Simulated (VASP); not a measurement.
# PbSO4 (Pnma) in VASP: single point with PBEsol

Aim: the single point of PbSO4 with PBEsol.

All numbers are computed with VASP 6.6.1; they aren't measurements. Logs are shortened: lines on timing, memory, paths and dates and some standing lists are left out, and cuts for length are marked.

### Step 1. The cell of the first run

Symmetry: Pnma, No. 62, orthorhombic system. Conventional cell: a = 14.123 Å, b = 5.217 Å, c = 4.711 Å, α = 90.00°, β = 90.00°, γ = 90.00°. Within 3.2 Å of Pb (site symmetry m) lie 9 O at 2.44 to 2.96 Å. Within 2.0 Å of S (site symmetry m) lie 4 O at 1.47 to 1.51 Å. O (site symmetry 1) has 1 S at 1.51 Å within 2.0 Å. Within 2.0 Å of O (site symmetry m) lie 1 S at 1.49 Å. O (site symmetry m) has 1 S at 1.47 Å within 2.0 Å.

### Step 2. Single point, PBEsol

Contents of INCAR:

```
ALGO = Normal
EDIFF = 1E-7
ENCUT = 520
GGA = PS
ISIF = 2
ISMEAR = -1
LASPH = T
LCHARG = T
LELF = T
LREAL = Auto
LVHAR = T
LWAVE = F
NBANDS = 106
NELM = 60
PREC = Accurate
SIGMA = 0.01
```

Contents of KPOINTS:

```
k-points
0
Gamma
  2 5 5
```

Contents of POSCAR:

```
PbSO4
1.0
   14.1229413626      0.0000000000      0.0000000000
    0.0000000000      5.2170715680      0.0000000000
    0.0000000000      0.0000000000      4.7105836653
Pb S O
4 4 16
Direct
    0.5991321731      0.2500000000      0.2924794677
    0.0991321731      0.2500000000      0.2075205323
    0.4008678269      0.7500000000      0.7075205323
    0.9008678269      0.7500000000      0.7924794677
    0.8656225620      0.2500000000      0.3361040384
    0.1343774380      0.7500000000      0.6638959616
    0.3656225620      0.2500000000      0.1638959616
    0.6343774380      0.7500000000      0.8361040384
    0.4198504962      0.0167169046      0.2600536525
    0.8651684785      0.2500000000      0.6513695901
    0.0801495038      0.5167169046      0.7600536525
    0.6348315215      0.7500000000      0.1513695901
    0.2698780078      0.2500000000      0.2860026160
    0.3651684785      0.2500000000      0.8486304099
    0.5801495038      0.5167169046      0.7399463475
    0.4198504962      0.4832830954      0.2600536525
    0.2301219922      0.7500000000      0.7860026160
    0.5801495038      0.9832830954      0.7399463475
    0.7698780078      0.2500000000      0.2139973840
    0.9198504962      0.0167169046      0.2399463475
    0.0801495038      0.9832830954      0.7600536525
    0.7301219922      0.7500000000      0.7139973840
    0.1348315215      0.7500000000      0.3486304099
    0.9198504962      0.4832830954      0.2399463475
```

Potentials or basis: VASP PAW PBE potentials, release 64 (Pb_d, S, O).

Command:

```console
cat potpaw_PBE.64/Pb_d/POTCAR potpaw_PBE.64/S/POTCAR potpaw_PBE.64/O/POTCAR > POTCAR
mpirun -np 1 vasp_std > vasp.out
```

OUTCAR:

```text
EDIFF = 1E-7
   ENCUT = 520
   GGA = PS
   ISIF = 2
   ISMEAR = -1
   LASPH = T
   LREAL = Auto
   NELM = 60
   PREC = Accurate

 ion  position               nearest neighbor table
   1  0.599  0.250  0.292-  19 2.44  18 2.54  15 2.54  12 2.74  12 2.74  16 2.81   9 2.81  18 2.96
                            15 2.96   7 3.35   8 3.42   8 3.42
   2  0.099  0.250  0.208-  13 2.44  11 2.54  21 2.54  23 2.74  23 2.74  24 2.81  20 2.81  21 2.96
                            11 2.96   5 3.35   6 3.42   6 3.42
   3  0.401  0.750  0.708-  17 2.44  16 2.54   9 2.54  14 2.74  14 2.74  18 2.81  15 2.81  16 2.96
                             9 2.96   8 3.35   7 3.42   7 3.42
   4  0.901  0.750  0.792-  22 2.44  20 2.54  24 2.54  10 2.74  10 2.74  21 2.81  11 2.81  24 2.96
                            20 2.96   6 3.35   5 3.42   5 3.42
   5  0.866  0.250  0.336-  19 1.47  10 1.49  20 1.51  24 1.51   2 3.35   4 3.42   4 3.42
   6  0.134  0.750  0.664-  17 1.47  23 1.49  21 1.51  11 1.51   4 3.35   2 3.42   2 3.42
   7  0.366  0.250  0.164-  13 1.47  14 1.49   9 1.51  16 1.51   1 3.35   3 3.42   3 3.42
   8  0.634  0.750  0.836-  22 1.47  12 1.49  18 1.51  15 1.51   3 3.35   1 3.42   1 3.42
   9  0.420  0.017  0.260-   7 1.51   3 2.54   1 2.81   3 2.96
  10  0.865  0.250  0.651-   5 1.49   4 2.74   4 2.74
  11  0.080  0.517  0.760-   6 1.51   2 2.54   4 2.81   2 2.96
  12  0.635  0.750  0.151-   8 1.49   1 2.74   1 2.74
  13  0.270  0.250  0.286-   7 1.47   2 2.44
  14  0.365  0.250  0.849-   7 1.49   3 2.74   3 2.74
  15  0.580  0.517  0.740-   8 1.51   1 2.54   3 2.81   1 2.96
  16  0.420  0.483  0.260-   7 1.51   3 2.54   1 2.81   3 2.96
  17  0.230  0.750  0.786-   6 1.47   3 2.44
  18  0.580  0.983  0.740-   8 1.51   1 2.54   3 2.81   1 2.96
  19  0.770  0.250  0.214-   5 1.47   1 2.44
  20  0.920  0.017  0.240-   5 1.51   4 2.54   2 2.81   4 2.96
  21  0.080  0.983  0.760-   6 1.51   2 2.54   4 2.81   2 2.96
  22  0.730  0.750  0.714-   8 1.47   4 2.44
  23  0.135  0.750  0.349-   6 1.49   2 2.74   2 2.74
  24  0.920  0.483  0.240-   5 1.51   4 2.54   2 2.81   4 2.96

  LATTYP: Found a simple orthorhombic cell.
 ALAT       =     4.7105836653
 B/A-ratio  =     1.1075212625
 C/A-ratio  =     2.9981298213

  Lattice vectors:

 A1 = (   0.0000000000,   0.0000000000,  -4.7105836653)
 A2 = (   0.0000000000,   5.2170715680,   0.0000000000)
 A3 = (  14.1229413626,   0.0000000000,   0.0000000000)

Analysis of symmetry for initial positions (statically):
=====================================================================
 Subroutine PRICEL returns:
 Original cell was already a primitive cell.

 Routine SETGRP: Setting up the symmetry group for a
 simple orthorhombic supercell.

 Subroutine GETGRP returns: Found  8 space group operations
 (whereof  2 operations were pure point group operations)
 out of a pool of  8 trial point group operations.

The static configuration has the point symmetry S_2 .
 The point group associated with its full space group is D_2h.

Analysis of symmetry for dynamics (positions and initial velocities):
=====================================================================
 Subroutine PRICEL returns:
 Original cell was already a primitive cell.

 Routine SETGRP: Setting up the symmetry group for a
 simple orthorhombic supercell.

 Subroutine GETGRP returns: Found  8 space group operations
 (whereof  2 operations were pure point group operations)
 out of a pool of  8 trial point group operations.

The dynamic configuration has the point symmetry S_2 .
 The point group associated with its full space group is D_2h.

 Subroutine INISYM returns: Found  8 space group operations
 (whereof  2 operations are pure point group operations),
 and found     1 'primitive' translations

----------------------------------------------------------------------------------------

                                     Primitive cell

  volume of cell :     347.0777

  direct lattice vectors                    reciprocal lattice vectors
    14.122941363  0.000000000  0.000000000     0.070806780  0.000000000  0.000000000
     0.000000000  5.217071568  0.000000000     0.000000000  0.191678413  0.000000000
     0.000000000  0.000000000  4.710583665     0.000000000  0.000000000  0.212287918

  length of vectors
    14.122941363  5.217071568  4.710583665     0.070806780  0.191678413  0.212287918

  position of ions in fractional coordinates (direct lattice)
     0.599132173  0.250000000  0.292479468
     0.099132173  0.250000000  0.207520532
     0.400867827  0.750000000  0.707520532
     0.900867827  0.750000000  0.792479468
     0.865622562  0.250000000  0.336104038
     0.134377438  0.750000000  0.663895962
[... 16 lines left out ...]
     0.134831521  0.750000000  0.348630410
     0.919850496  0.483283095  0.239946348

  ion indices of the primitive-cell ions
   primitive index   ion index
                 1           1
                 2           2
                 3           3
                 4           4
                 5           5
                 6           6
[... 16 lines left out ...]
                23          23
                24          24

----------------------------------------------------------------------------------------

 KPOINTS: k-points

Automatic generation of k-mesh.
 Grid dimensions read from file:
 generate k-points for:    2    5    5

 Generating k-lattice:

  Cartesian coordinates                     Fractional coordinates (reciprocal lattice)
     0.035403390  0.000000000  0.000000000     0.500000000  0.000000000  0.000000000
     0.000000000  0.038335683  0.000000000     0.000000000  0.200000000  0.000000000
     0.000000000  0.000000000  0.042457584     0.000000000  0.000000000  0.200000000

  Length of vectors
     0.035403390  0.038335683  0.042457584

  Shift w.r.t. Gamma in fractional coordinates (k-lattice)
     0.000000000  0.000000000  0.000000000

 Subroutine IBZKPT returns following result:
 ===========================================

 Found     18 irreducible k-points:

 Following reciprocal coordinates:
            Coordinates               Weight
  0.000000  0.000000  0.000000      1.000000
  0.500000  0.000000  0.000000      1.000000
  0.000000  0.200000  0.000000      2.000000
  0.500000  0.200000  0.000000      2.000000
  0.000000  0.400000  0.000000      2.000000
  0.500000  0.400000  0.000000      2.000000
[... 10 lines left out ...]
  0.000000  0.400000  0.400000      4.000000
  0.500000  0.400000  0.400000      4.000000
   k-points           NKPTS =     18   k-points in BZ     NKDIM =     18   number of bands    NBANDS=    106
   number of dos      NEDOS =    301   number of ions     NIONS =     24
   total plane-waves  NPLWV = 155520
   dimension x,y,z NGX =   108 NGY =   40 NGZ =   36
   dimension x,y,z NGXF=   216 NGYF=   80 NGZF=   72
   ions per type =               4   4  16
   NGX,Y,Z   is equivalent  to a cutoff of  12.71, 12.75, 12.71 a.u.
   NGXF,Y,Z  is equivalent  to a cutoff of  25.43, 25.49, 25.41 a.u.
 SYSTEM =  unknown system
   PREC   = accura    normal or accurate (medium, high low for compatibility)
   ISTART =      0    job   : 0-new  1-cont  2-samecut
   ICHARG =      2    charge: 1-file 2-atom 10-const
   ISPIN  =      1    spin polarized calculation?
   LNONCOLLINEAR =      F non collinear calculations
   LSORBIT =      F    spin-orbit coupling
   LASPH  =      T    aspherical Exc in radial PAW
   ENCUT  =  520.0 eV  38.22 Ry    6.18 a.u.  26.26  9.70  8.76*2*pi/ulx,y,z
   NELM   =     60;   NELMIN=  2; NELMDL= -5     # of ELM steps
   EDIFF  = 0.1E-06   stopping-criterion for ELM
   LREAL  =      T    real-space projection
   EDIFFG = 0.1E-05   stopping-criterion for IOM
   NSW    =      0    number of steps for IOM
   IBRION =     -1    ionic relax: 0-MD 1-quasi-New 2-CG
   NFREE  =      0    steps in history (QN), initial steepest desc. (CG)
   ISIF   =      2    stress and relaxation
   ISYM   =      2    0-nonsym 1-usesym 2-fastsym
   POTIM  = 0.5000    time-step for ionic-motion
   TEBEG  =    0.0;   TEEND  =   0.0 temperature during run
   PSTRESS=    0.0 pullay stress
   NELECT =     176.0000    total number of electrons
   NUPDOWN=      -1.0000    fix difference up-down
   EMIN   =  10.00;   EMAX   =-10.00  energy-range for DOS
   EFERMI =   0.00;   METHOD = LEGACY
   ISMEAR =    -1;   SIGMA  =   0.01  broadening in eV -4-tet -1-fermi 0-gaus
   EFERMI_NEDOS =   21; number of points for ismear=-14 and -15
   IALGO  =     38    algorithm
   IMIX   =      4    mixing-type and parameters
     AMIX     =   0.40;   BMIX     =  1.00
     AMIX_MAG =   1.60;   BMIX_MAG =  1.00
  volume/ion in A,a.u.               =      14.46        97.59
  Fermi-wavevector in a.u.,A,eV,Ry     =   1.305480  2.466999 23.188104  1.704278
  Thomas-Fermi vector in A             =   2.436346
   LORBIT       =      0    0 simple, 1 ext, 2 COOP (PROOUT), +10 PAW based schemes
   GGA     = PS    functional components
   LHFCALC =     F    Hartree Fock is set to
   AEXX    =    0.0000 exact exchange contribution
   IVDW    =     0    specifies the selected vdW correction
   LEPSILON=     F    determine dielectric tensor
   LRPA    =     F    only Hartree local field effects (RPA)
 non-spin polarized calculation
  energy-cutoff  :      520.00
  volume of cell :      347.08
 maximum number of plane-waves:      9384
 NGX is ok and might be reduce to   108
   NGX = 53   NGY = 19   NGZ = 17

 number of electron     175.9999994 magnetization

 Free energy of the ion-electron system (eV)
  ---------------------------------------------------
  ext. energy  EPLUGINS =         0.00000000
  ---------------------------------------------------
  free energy    TOTEN  =      -152.46967891 eV

  energy without entropy =     -152.46967891  energy(sigma->0) =     -152.46967891

 E-fermi :   2.6414     XC(G=0):  -9.8847

 val. band max:        2.4084441049   @ k =   0.0000   0.0000   0.4000
 cond. band min:       6.7819109829   @ k =   0.0000   0.0000   0.4000
 fundamental gap:      4.3734668780
 Fermi energy:         2.6414220430

 k-point     1 :       0.0000    0.0000    0.0000
  band No.  band energies     occupation
      1     -20.5873      2.00000
      2     -20.5509      2.00000
      3     -20.5465      2.00000
      4     -20.5168      2.00000
      5     -16.4181      2.00000
      6     -16.4172      2.00000
[... 1843 lines left out ...]
     99       8.7739      0.00000
    100       8.7739      0.00000
 [bands above 100 left out]

------------------------ aborting loop because EDIFF is reached ----------------------------------------

  FORCE on cell =-STRESS in cart. coord.  units (eV):
  Direction    XX          YY          ZZ          XY          YZ          ZX
  --------------------------------------------------------------------------------------
  -------------------------------------------------------------------------------------
  Total       -1.4271745     -1.0566920     -1.3394257      0.0000000      0.0000000      0.0000000
  in kB       -6.5881122     -4.8778938     -6.1830469      0.0000000      0.0000000      0.0000000
  external PRESSURE =      -5.8830177 kB  Pullay stress =       0.0000000 kB

 VOLUME and BASIS-vectors are now :
 -----------------------------------------------------------------------------
  energy-cutoff  :      520.00
  volume of cell :      347.08
      direct lattice vectors                 reciprocal lattice vectors
    14.122941363  0.000000000  0.000000000     0.070806780  0.000000000  0.000000000
     0.000000000  5.217071568  0.000000000     0.000000000  0.191678413  0.000000000
     0.000000000  0.000000000  4.710583665     0.000000000  0.000000000  0.212287918

 POSITION                                       TOTAL-FORCE (eV/Angst)
 -----------------------------------------------------------------------------------
      8.46151      1.30427      1.37775         0.012247      0.000000      0.003518
      1.40004      1.30427      0.97754         0.012247      0.000000     -0.003518
      5.66143      3.91280      3.33283        -0.012247     -0.000000     -0.003518
     12.72290      3.91280      3.73304        -0.012247      0.000000      0.003518
     12.22514      1.30427      1.58325        -0.061133     -0.000000     -0.014042
      1.89780      3.91280      3.12734         0.061133      0.000000      0.014042
[... 16 lines left out ...]
      1.90422      3.91280      1.64225        -0.004928      0.000000      0.090482
     12.99099      2.52132      1.13029        -0.043217     -0.062430      0.022612
 -----------------------------------------------------------------------------------
    total drift:                                0.000000     -0.000000      0.000000

  FREE ENERGIE OF THE ION-ELECTRON SYSTEM (eV)
  ---------------------------------------------------
  free  energy   TOTEN  =      -152.4696789114 eV

  energy  without entropy=     -152.4696789114  energy(sigma->0) =     -152.46967891
```

Wall time 15 min (1 thread of Intel Xeon Platinum 8259CL at 2.50GHz (Skylake/Cascade Lake), shared host); peak memory 0.66 GiB.

Results:

* Free energy: -152.4697 eV
* Pressure: -0.6 GPa
* Largest force: 0.136 eV/Å
* Band gap on the k mesh: 4.37 eV

Forces in eV/Å, atoms in the order of the input:
```
Pb   0.012  0.000  0.004
Pb   0.012  0.000 -0.004
Pb  -0.012  0.000 -0.004
Pb  -0.012  0.000  0.004
S   -0.061  0.000 -0.014
S    0.061  0.000  0.014
S   -0.061  0.000  0.014
S    0.061  0.000 -0.014
O   -0.043  0.062 -0.023
O    0.005  0.000 -0.090
O    0.043  0.062 -0.023
O   -0.005  0.000 -0.090
O    0.119  0.000 -0.067
O    0.005  0.000  0.090
O    0.043  0.062  0.023
O   -0.043 -0.062 -0.023
O   -0.119  0.000 -0.067
O    0.043 -0.062  0.023
O    0.119  0.000  0.067
O   -0.043  0.062  0.023
O    0.043 -0.062 -0.023
O   -0.119  0.000  0.067
O   -0.005  0.000  0.090
O   -0.043 -0.062  0.023
```

Stress tensor (GPa, compression positive):
```
-0.66  0.00  0.00
 0.00 -0.49  0.00
 0.00  0.00 -0.62
```

Caveat: the PAW data sets were made with another functional, which shifts forces and pressure a little; spin-orbit coupling is left out, which moves the levels of the heavy elements. A k mesh can miss the band edges.
